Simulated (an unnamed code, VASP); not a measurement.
**TiNi in two plane-wave programs**

One calculation is typed for both programs; each brings its own data sets. How far apart do they land? The cell is taken from a series of runs on this material, whose earlier steps may have relaxed, scaled, displaced or heated it; both programs get it as it stands.

Main program and level: unnamed code; plane waves, with VASP 6.6.1 beside it; PBEsol.

## Step 1: The starting structure

It takes space group Pm-3m (No. 221, cubic). The conventional cell has a = 2.999 Å, b = 2.999 Å, c = 2.999 Å, α = 90.00°, β = 90.00°, γ = 90.00°. Ti has 8 Ni at 2.60 Å nearest. Nearest to Ni lie 8 Ti at 2.60 Å. Farther neighbours are not listed.

## Step 2: VASP: zone-centre phonons, PBEsol

Second derivatives magnify differences that forces hide, and they need a tight electronic threshold.

Lines of VASP's logs that name or quote its potential files are left out.

INCAR reads:

```
SYSTEM = TiNi
PREC = Accurate
ENCUT = 600
EDIFF = 1E-08
NELM = 120
ISMEAR = 1
SIGMA = 0.15
LREAL = .FALSE.
ALGO = Normal
GGA = PS
NBANDS = 17
LASPH = .TRUE.
LORBIT = 11
LWAVE = .FALSE.
LCHARG = .FALSE.
ISIF = 2
IBRION = 8
GGA_COMPAT = .FALSE.
KPAR = 2
```

POSCAR reads:

```
TiNi
1.0
    2.9990137404      0.0000000000      0.0000000000
    0.0000000000      2.9990137404      0.0000000000
    0.0000000000      0.0000000000      2.9990137404
Ti Ni
1 1
Direct
    0.5000000000      0.5000000000      0.5000000000
    0.0000000000      0.0000000000      0.0000000000
```

KPOINTS reads:

```
Automatic mesh
0
Gamma
12 12 12
0 0 0
```

Potentials, in the order of the species: Ti_sv and Ni (PBE family, release 64).

Started as:

```
$ mpirun -np 2 vasp_std
```

Numbers of over 12 decimals in the logs are rounded to 6 here.

What it wrote:

```text
[banner, memory and clock lines left out]
running    2 mpi-ranks, on    1 nodes
 distrk:  each k-point on    1 cores,    2 groups
 distr:  one band on    1 cores,    1 groups

 POSCAR found type information on POSCAR TiNi
 POSCAR found :  2 types and       2 ions
|                                                                             |
|               ----> ADVICE to this user running VASP <----                  |
|                                                                             |
|     You enforced a specific xc type in the INCAR file but a different       |
|     [... a line on the potential file left out ...]
|     I HOPE YOU KNOW WHAT YOU ARE DOING!                                     |
|                                                                             |

 LDA part: xc-table for (Slater+PW92), standard interpolation
 POSCAR, INCAR and KPOINTS ok, starting setup
 FFT: planning ... GRIDC
 FFT: planning ... GRID_SOFT
 FFT: planning ... GRID
 WAVECAR not read
 entering main loop
       N       E                     dE             d eps       ncg     rms          rms(c)
DAV:   1     0.171883985432E+03    0.17188E+03   -0.12353E+04  2904   0.188E+03
DAV:   2    -0.351687755276E+01   -0.17540E+03   -0.17162E+03  2931   0.385E+02
DAV:   3    -0.172137266475E+02   -0.13697E+02   -0.13523E+02  4522   0.104E+02
DAV:   4    -0.178533971993E+02   -0.63967E+00   -0.63497E+00  3520   0.174E+01
DAV:   5    -0.178739861343E+02   -0.20589E-01   -0.20580E-01  3737   0.306E+00    0.137E+01
DAV:   6    -0.160107088737E+02    0.18633E+01   -0.16113E+01  3203   0.613E+01    0.852E+00
DAV:   7    -0.167989904075E+02   -0.78828E+00   -0.15612E+01  3627   0.490E+01    0.180E+01
DAV:   8    -0.152048536219E+02    0.15941E+01   -0.11955E+01  3704   0.351E+01    0.165E+00
DAV:   9    -0.151968134262E+02    0.80402E-02   -0.28438E-01  4067   0.672E+00    0.150E+00
DAV:  10    -0.151884372847E+02    0.83761E-02   -0.47138E-02  3763   0.288E+00    0.413E-01
DAV:  11    -0.151878822211E+02    0.55506E-03   -0.34872E-03  3572   0.642E-01    0.193E-01
DAV:  12    -0.151876365536E+02    0.24567E-03   -0.78736E-04  4068   0.301E-01    0.403E-02
DAV:  13    -0.151876266599E+02    0.98936E-05   -0.38203E-05  3067   0.541E-02    0.260E-02
DAV:  14    -0.151876217403E+02    0.49196E-05   -0.13522E-05  3751   0.372E-02    0.573E-03
DAV:  15    -0.151876213522E+02    0.38809E-06   -0.10507E-06  3990   0.130E-02    0.196E-03
DAV:  16    -0.151876213409E+02    0.11349E-07   -0.85831E-08  3834   0.317E-03    0.743E-04
DAV:  17    -0.151876213729E+02   -0.32065E-07   -0.17664E-08  1759   0.173E-03    0.396E-05
DAV:  18    -0.151876213734E+02   -0.45520E-09   -0.16413E-09  1485   0.539E-04
   1 F= -.15187621E+02 E0= -.15186072E+02  d E =-.464678E-02
 Linear response reoptimize wavefunctions to high precision
DAV:   1    -0.151876213729E+02    0.53751E-09   -0.28657E-10  1557   0.193E-04
DAV:   2    -0.151876213728E+02    0.66848E-10   -0.72769E-11  1493   0.938E-05
 Linear response DOF=           2
 Linear response progress:
  Degree of freedom:   1/  2
       N       E                     dE             d eps       ncg     rms          rms(c)
RMM:   1    -0.664159413314E+00   -0.66416E+00    0.28463E+01  7015   0.140E+02
RMM:   2    -0.606738448392E+00    0.57421E-01   -0.38406E-01 11563   0.512E+00    0.264E-01
RMM:   3    -0.606170396202E+00    0.56805E-03   -0.21107E-02 12172   0.131E+00    0.123E-01
RMM:   4    -0.606624954036E+00   -0.45456E-03   -0.11659E-02 14212   0.597E-01    0.485E-02
RMM:   5    -0.607487253772E+00   -0.86230E-03   -0.17182E-03 12964   0.223E-01    0.254E-02
RMM:   6    -0.608751639656E+00   -0.12644E-02   -0.44083E-04 13610   0.106E-01    0.565E-03
RMM:   7    -0.609019810442E+00   -0.26817E-03   -0.10328E-04 15142   0.479E-02    0.347E-03
RMM:   8    -0.609168472240E+00   -0.14866E-03   -0.25131E-05 15113   0.214E-02    0.136E-03
RMM:   9    -0.609251269493E+00   -0.82797E-04   -0.91879E-06 14872   0.107E-02    0.401E-04
RMM:  10    -0.609264487662E+00   -0.13218E-04   -0.38278E-06 15669   0.502E-03    0.247E-04
RMM:  11    -0.609283960343E+00   -0.19473E-04   -0.26788E-06 14332   0.302E-03    0.179E-04
RMM:  12    -0.609280204327E+00    0.37560E-05   -0.17103E-06 14898   0.173E-03    0.149E-05
RMM:  13    -0.609280061404E+00    0.14292E-06   -0.18431E-06 16296   0.117E-03    0.408E-05
RMM:  14    -0.609279640991E+00    0.42041E-06   -0.15266E-06 15359   0.831E-04    0.612E-05
[...]
RMM:  24    -0.609282513163E+00   -0.27534E-07   -0.57695E-07 15027   0.272E-04    0.147E-06
RMM:  25    -0.609282520144E+00   -0.69808E-08   -0.68839E-07 10649   0.258E-04    0.228E-06
RMM:  26    -0.609282555191E+00   -0.35048E-07   -0.50904E-07 12333   0.248E-04    0.285E-06
RMM:  27    -0.609282556387E+00   -0.11957E-08   -0.65578E-07  8625   0.237E-04    0.350E-06
RMM:  28    -0.609282558141E+00   -0.17536E-08   -0.44395E-07  7929   0.229E-04    0.415E-06
RMM:  29    -0.609282565524E+00   -0.73829E-08   -0.58640E-07 10193   0.220E-04    0.437E-06
RMM:  30    -0.609282546142E+00    0.19382E-07   -0.38124E-07  9906   0.214E-04    0.450E-06
RMM:  31    -0.609282548442E+00   -0.23005E-08   -0.52769E-07  7736   0.207E-04    0.490E-06
 first order change of Fermi-energy   0.11649E-02
 force on displaced ion       1 direction 1 :  -3.880   0.000   0.000
 Linear response progress:
  Degree of freedom:   2/  2
       N       E                     dE             d eps       ncg     rms          rms(c)
RMM:   1    -0.183999834921E+00   -0.18400E+00   -0.88028E-02 13334   0.372E+00
RMM:   2    -0.183746637249E+00    0.25320E-03   -0.45798E-03 11973   0.622E-01    0.149E-01
RMM:   3    -0.183665675116E+00    0.80962E-04   -0.54387E-04 13194   0.160E-01    0.919E-02
RMM:   4    -0.184153725136E+00   -0.48805E-03   -0.37166E-04 12556   0.149E-01    0.692E-02
RMM:   5    -0.184146344308E+00    0.73808E-05   -0.78772E-05 11377   0.897E-02    0.741E-03
RMM:   6    -0.184131074462E+00    0.15270E-04   -0.27137E-05 14290   0.289E-02    0.435E-03
RMM:   7    -0.184124475962E+00    0.65985E-05   -0.43715E-06 13998   0.119E-02    0.176E-03
RMM:   8    -0.184122725729E+00    0.17502E-05   -0.16540E-06 14556   0.524E-03    0.630E-04
RMM:   9    -0.184118613599E+00    0.41121E-05   -0.48522E-07 14705   0.253E-03    0.303E-04
RMM:  10    -0.184115781212E+00    0.28324E-05   -0.45023E-07 14171   0.124E-03    0.475E-05
RMM:  11    -0.184115780013E+00    0.11987E-08   -0.23216E-07 16051   0.593E-04    0.532E-05
RMM:  12    -0.184115740578E+00    0.39435E-07   -0.24258E-07 15250   0.316E-04    0.684E-05
RMM:  13    -0.184115836701E+00   -0.96123E-07   -0.17784E-07 14691   0.257E-04    0.161E-04
RMM:  14    -0.184115670004E+00    0.16670E-06   -0.17714E-07 15223   0.397E-04    0.109E-04
[...]
RMM:  18    -0.184115695380E+00   -0.21790E-09   -0.17637E-07 15610   0.652E-05    0.312E-06
RMM:  19    -0.184115698981E+00   -0.36013E-08   -0.18157E-07 14965   0.571E-05    0.183E-07
RMM:  20    -0.184115699539E+00   -0.55809E-09   -0.15757E-07 12099   0.517E-05    0.368E-07
RMM:  21    -0.184115699554E+00   -0.14511E-10   -0.18725E-07 10030   0.495E-05    0.101E-07
RMM:  22    -0.184115699851E+00   -0.29740E-09   -0.16113E-07 10365   0.482E-05    0.432E-07
RMM:  23    -0.184115700371E+00   -0.51960E-09   -0.18988E-07  7600   0.474E-05    0.461E-07
RMM:  24    -0.184115700590E+00   -0.21917E-09   -0.16169E-07  6723   0.467E-05    0.278E-07
RMM:  25    -0.184115700735E+00   -0.14477E-09   -0.18864E-07  6735   0.466E-05    0.708E-08
 first order change of Fermi-energy  -0.11892E-02
 force on displaced ion       2 direction 1 :  -3.901  -0.000   0.000
 Linear response finished
```

Parts of OUTCAR (step 2):

```text
ion  position               nearest neighbor table
   1  0.500  0.500  0.500-   2 2.60   2 2.60   2 2.60   2 2.60   2 2.60   2 2.60   2 2.60   2 2.60

  LATTYP: Found a simple cubic cell.
 ALAT       =     2.9990137404

 Subroutine GETGRP returns: Found 48 space group operations
 (whereof 48 operations were pure point group operations)

The static configuration has the point symmetry O_h .

 Found     84 irreducible k-points:

   k-points           NKPTS =     84   k-points in BZ     NKDIM =     84   number of bands    NBANDS=     17

   dimension x,y,z NGX =    24 NGY =   24 NGZ =   24
   dimension x,y,z NGXF=    48 NGYF=   48 NGZF=   48

   ENCUT  =  600.0 eV  44.10 Ry    6.64 a.u.   5.99  5.99  5.99*2*pi/ulx,y,z

   NELECT =      22.0000    total number of electrons

 k-points in reciprocal lattice and weights: Automatic mesh
   0.00000000  0.00000000  0.00000000       0.001
   0.08333333  0.00000000  0.00000000       0.003
   0.16666667  0.00000000  0.00000000       0.003
   0.25000000  0.00000000  0.00000000       0.003
   0.33333333  0.00000000  0.00000000       0.003
   0.41666667  0.00000000  0.00000000       0.003
   0.50000000  0.00000000  0.00000000       0.002
   0.08333333  0.08333333  0.00000000       0.007
   0.16666667  0.08333333  0.00000000       0.014
[...]
0.50000000  0.50000000  0.41666667       0.003
   0.50000000  0.50000000  0.50000000       0.001

 average (electrostatic) potential at core
       1 -71.6115       2 -82.0621

  Total       -0.8430956     -0.8430956     -0.8430956     -0.0000000      0.0000000     -0.0000000
  in kB      -50.0785841    -50.0785841    -50.0785841     -0.0000000      0.0000000     -0.0000000
  external PRESSURE =     -50.0785841 kB  Pullay stress =       0.0000000 kB

  energy-cutoff  :      600.00
  volume of cell :       26.97
      direct lattice vectors                 reciprocal lattice vectors
     2.999013740  0.000000000  0.000000000     0.333442954  0.000000000  0.000000000
     0.000000000  2.999013740  0.000000000     0.000000000  0.333442954  0.000000000
     0.000000000  0.000000000  2.999013740     0.000000000  0.000000000  0.333442954

 POSITION                                       TOTAL-FORCE (eV/Angst)
 -----------------------------------------------------------------------------------
      1.49951      1.49951      1.49951         0.000000      0.000000      0.000000
      0.00000      0.00000      0.00000         0.000000      0.000000      0.000000
 -----------------------------------------------------------------------------------
    total drift:                                0.000000      0.000000     -0.000000

 Eigenvectors and eigenvalues of the dynamical matrix
 ----------------------------------------------------

   1 f  =    6.004240 THz    37.725755 2PiTHz  200.279899 cm-1    24.831532 meV
             X         Y         Z           dx          dy          dz
      1.499507  1.499507  1.499507    -0.000000    0.741208    0.000000
      0.000000  0.000000  0.000000     0.000000   -0.671275    0.000000

   2 f  =    6.004240 THz    37.725755 2PiTHz  200.279899 cm-1    24.831532 meV
             X         Y         Z           dx          dy          dz
      1.499507  1.499507  1.499507    -0.000000    0.000000    0.741208
      0.000000  0.000000  0.000000    -0.000000    0.000000   -0.671275

   3 f  =    6.004240 THz    37.725755 2PiTHz  200.279899 cm-1    24.831532 meV
             X         Y         Z           dx          dy          dz
      1.499507  1.499507  1.499507     0.741208    0.000000    0.000000
      0.000000  0.000000  0.000000    -0.671275   -0.000000   -0.000000

   4 f/i=    0.008018 THz     0.050376 2PiTHz    0.267438 cm-1     0.033158 meV
             X         Y         Z           dx          dy          dz
      1.499507  1.499507  1.499507     0.131444   -0.634854    0.174050
      0.000000  0.000000  0.000000     0.145138   -0.700992    0.192182

   5 f/i=    0.008018 THz     0.050376 2PiTHz    0.267438 cm-1     0.033158 meV
             X         Y         Z           dx          dy          dz
      1.499507  1.499507  1.499507     0.641465    0.083668   -0.179259
      0.000000  0.000000  0.000000     0.708291    0.092384   -0.197934

   6 f/i=    0.008018 THz     0.050376 2PiTHz    0.267438 cm-1     0.033158 meV
             X         Y         Z           dx          dy          dz
      1.499507  1.499507  1.499507     0.147839    0.201422    0.623044
      0.000000  0.000000  0.000000     0.163241    0.222406    0.687952

 ELASTIC MODULI CONTR FROM IONIC RELAXATION (kBar)
 Direction    XX          YY          ZZ          XY          YZ          ZX
 --------------------------------------------------------------------------------
 XX           0.0000      0.0000      0.0000      0.0000      0.0000      0.0000
 YY           0.0000      0.0000      0.0000      0.0000      0.0000      0.0000
 ZZ           0.0000      0.0000      0.0000      0.0000      0.0000      0.0000
 XY           0.0000      0.0000      0.0000      0.0000      0.0000      0.0000
 YZ           0.0000      0.0000      0.0000      0.0000      0.0000      0.0000
 ZX           0.0000      0.0000      0.0000      0.0000      0.0000      0.0000
 --------------------------------------------------------------------------------
```

This run has no spin polarisation, so a moment on Ni, if there is one, isn't seen.

(Part 1 of 2 ends here.)

[Lines on the potential files, build, host, timing and source positions are cut from VASP's logs without a mark.]

[Logs are printed without paths, hosts, clocks, repeated set-up lines and the standing remarks that a program may print on its own settings, such as how far it seeks lower states.]

[Hosts, paths, dates, database ids (printed as entryN), source tags and the programs' standing remarks are cut or masked in the printed files.]

[VASP runs that did not converge can be left out without a line of their own.]
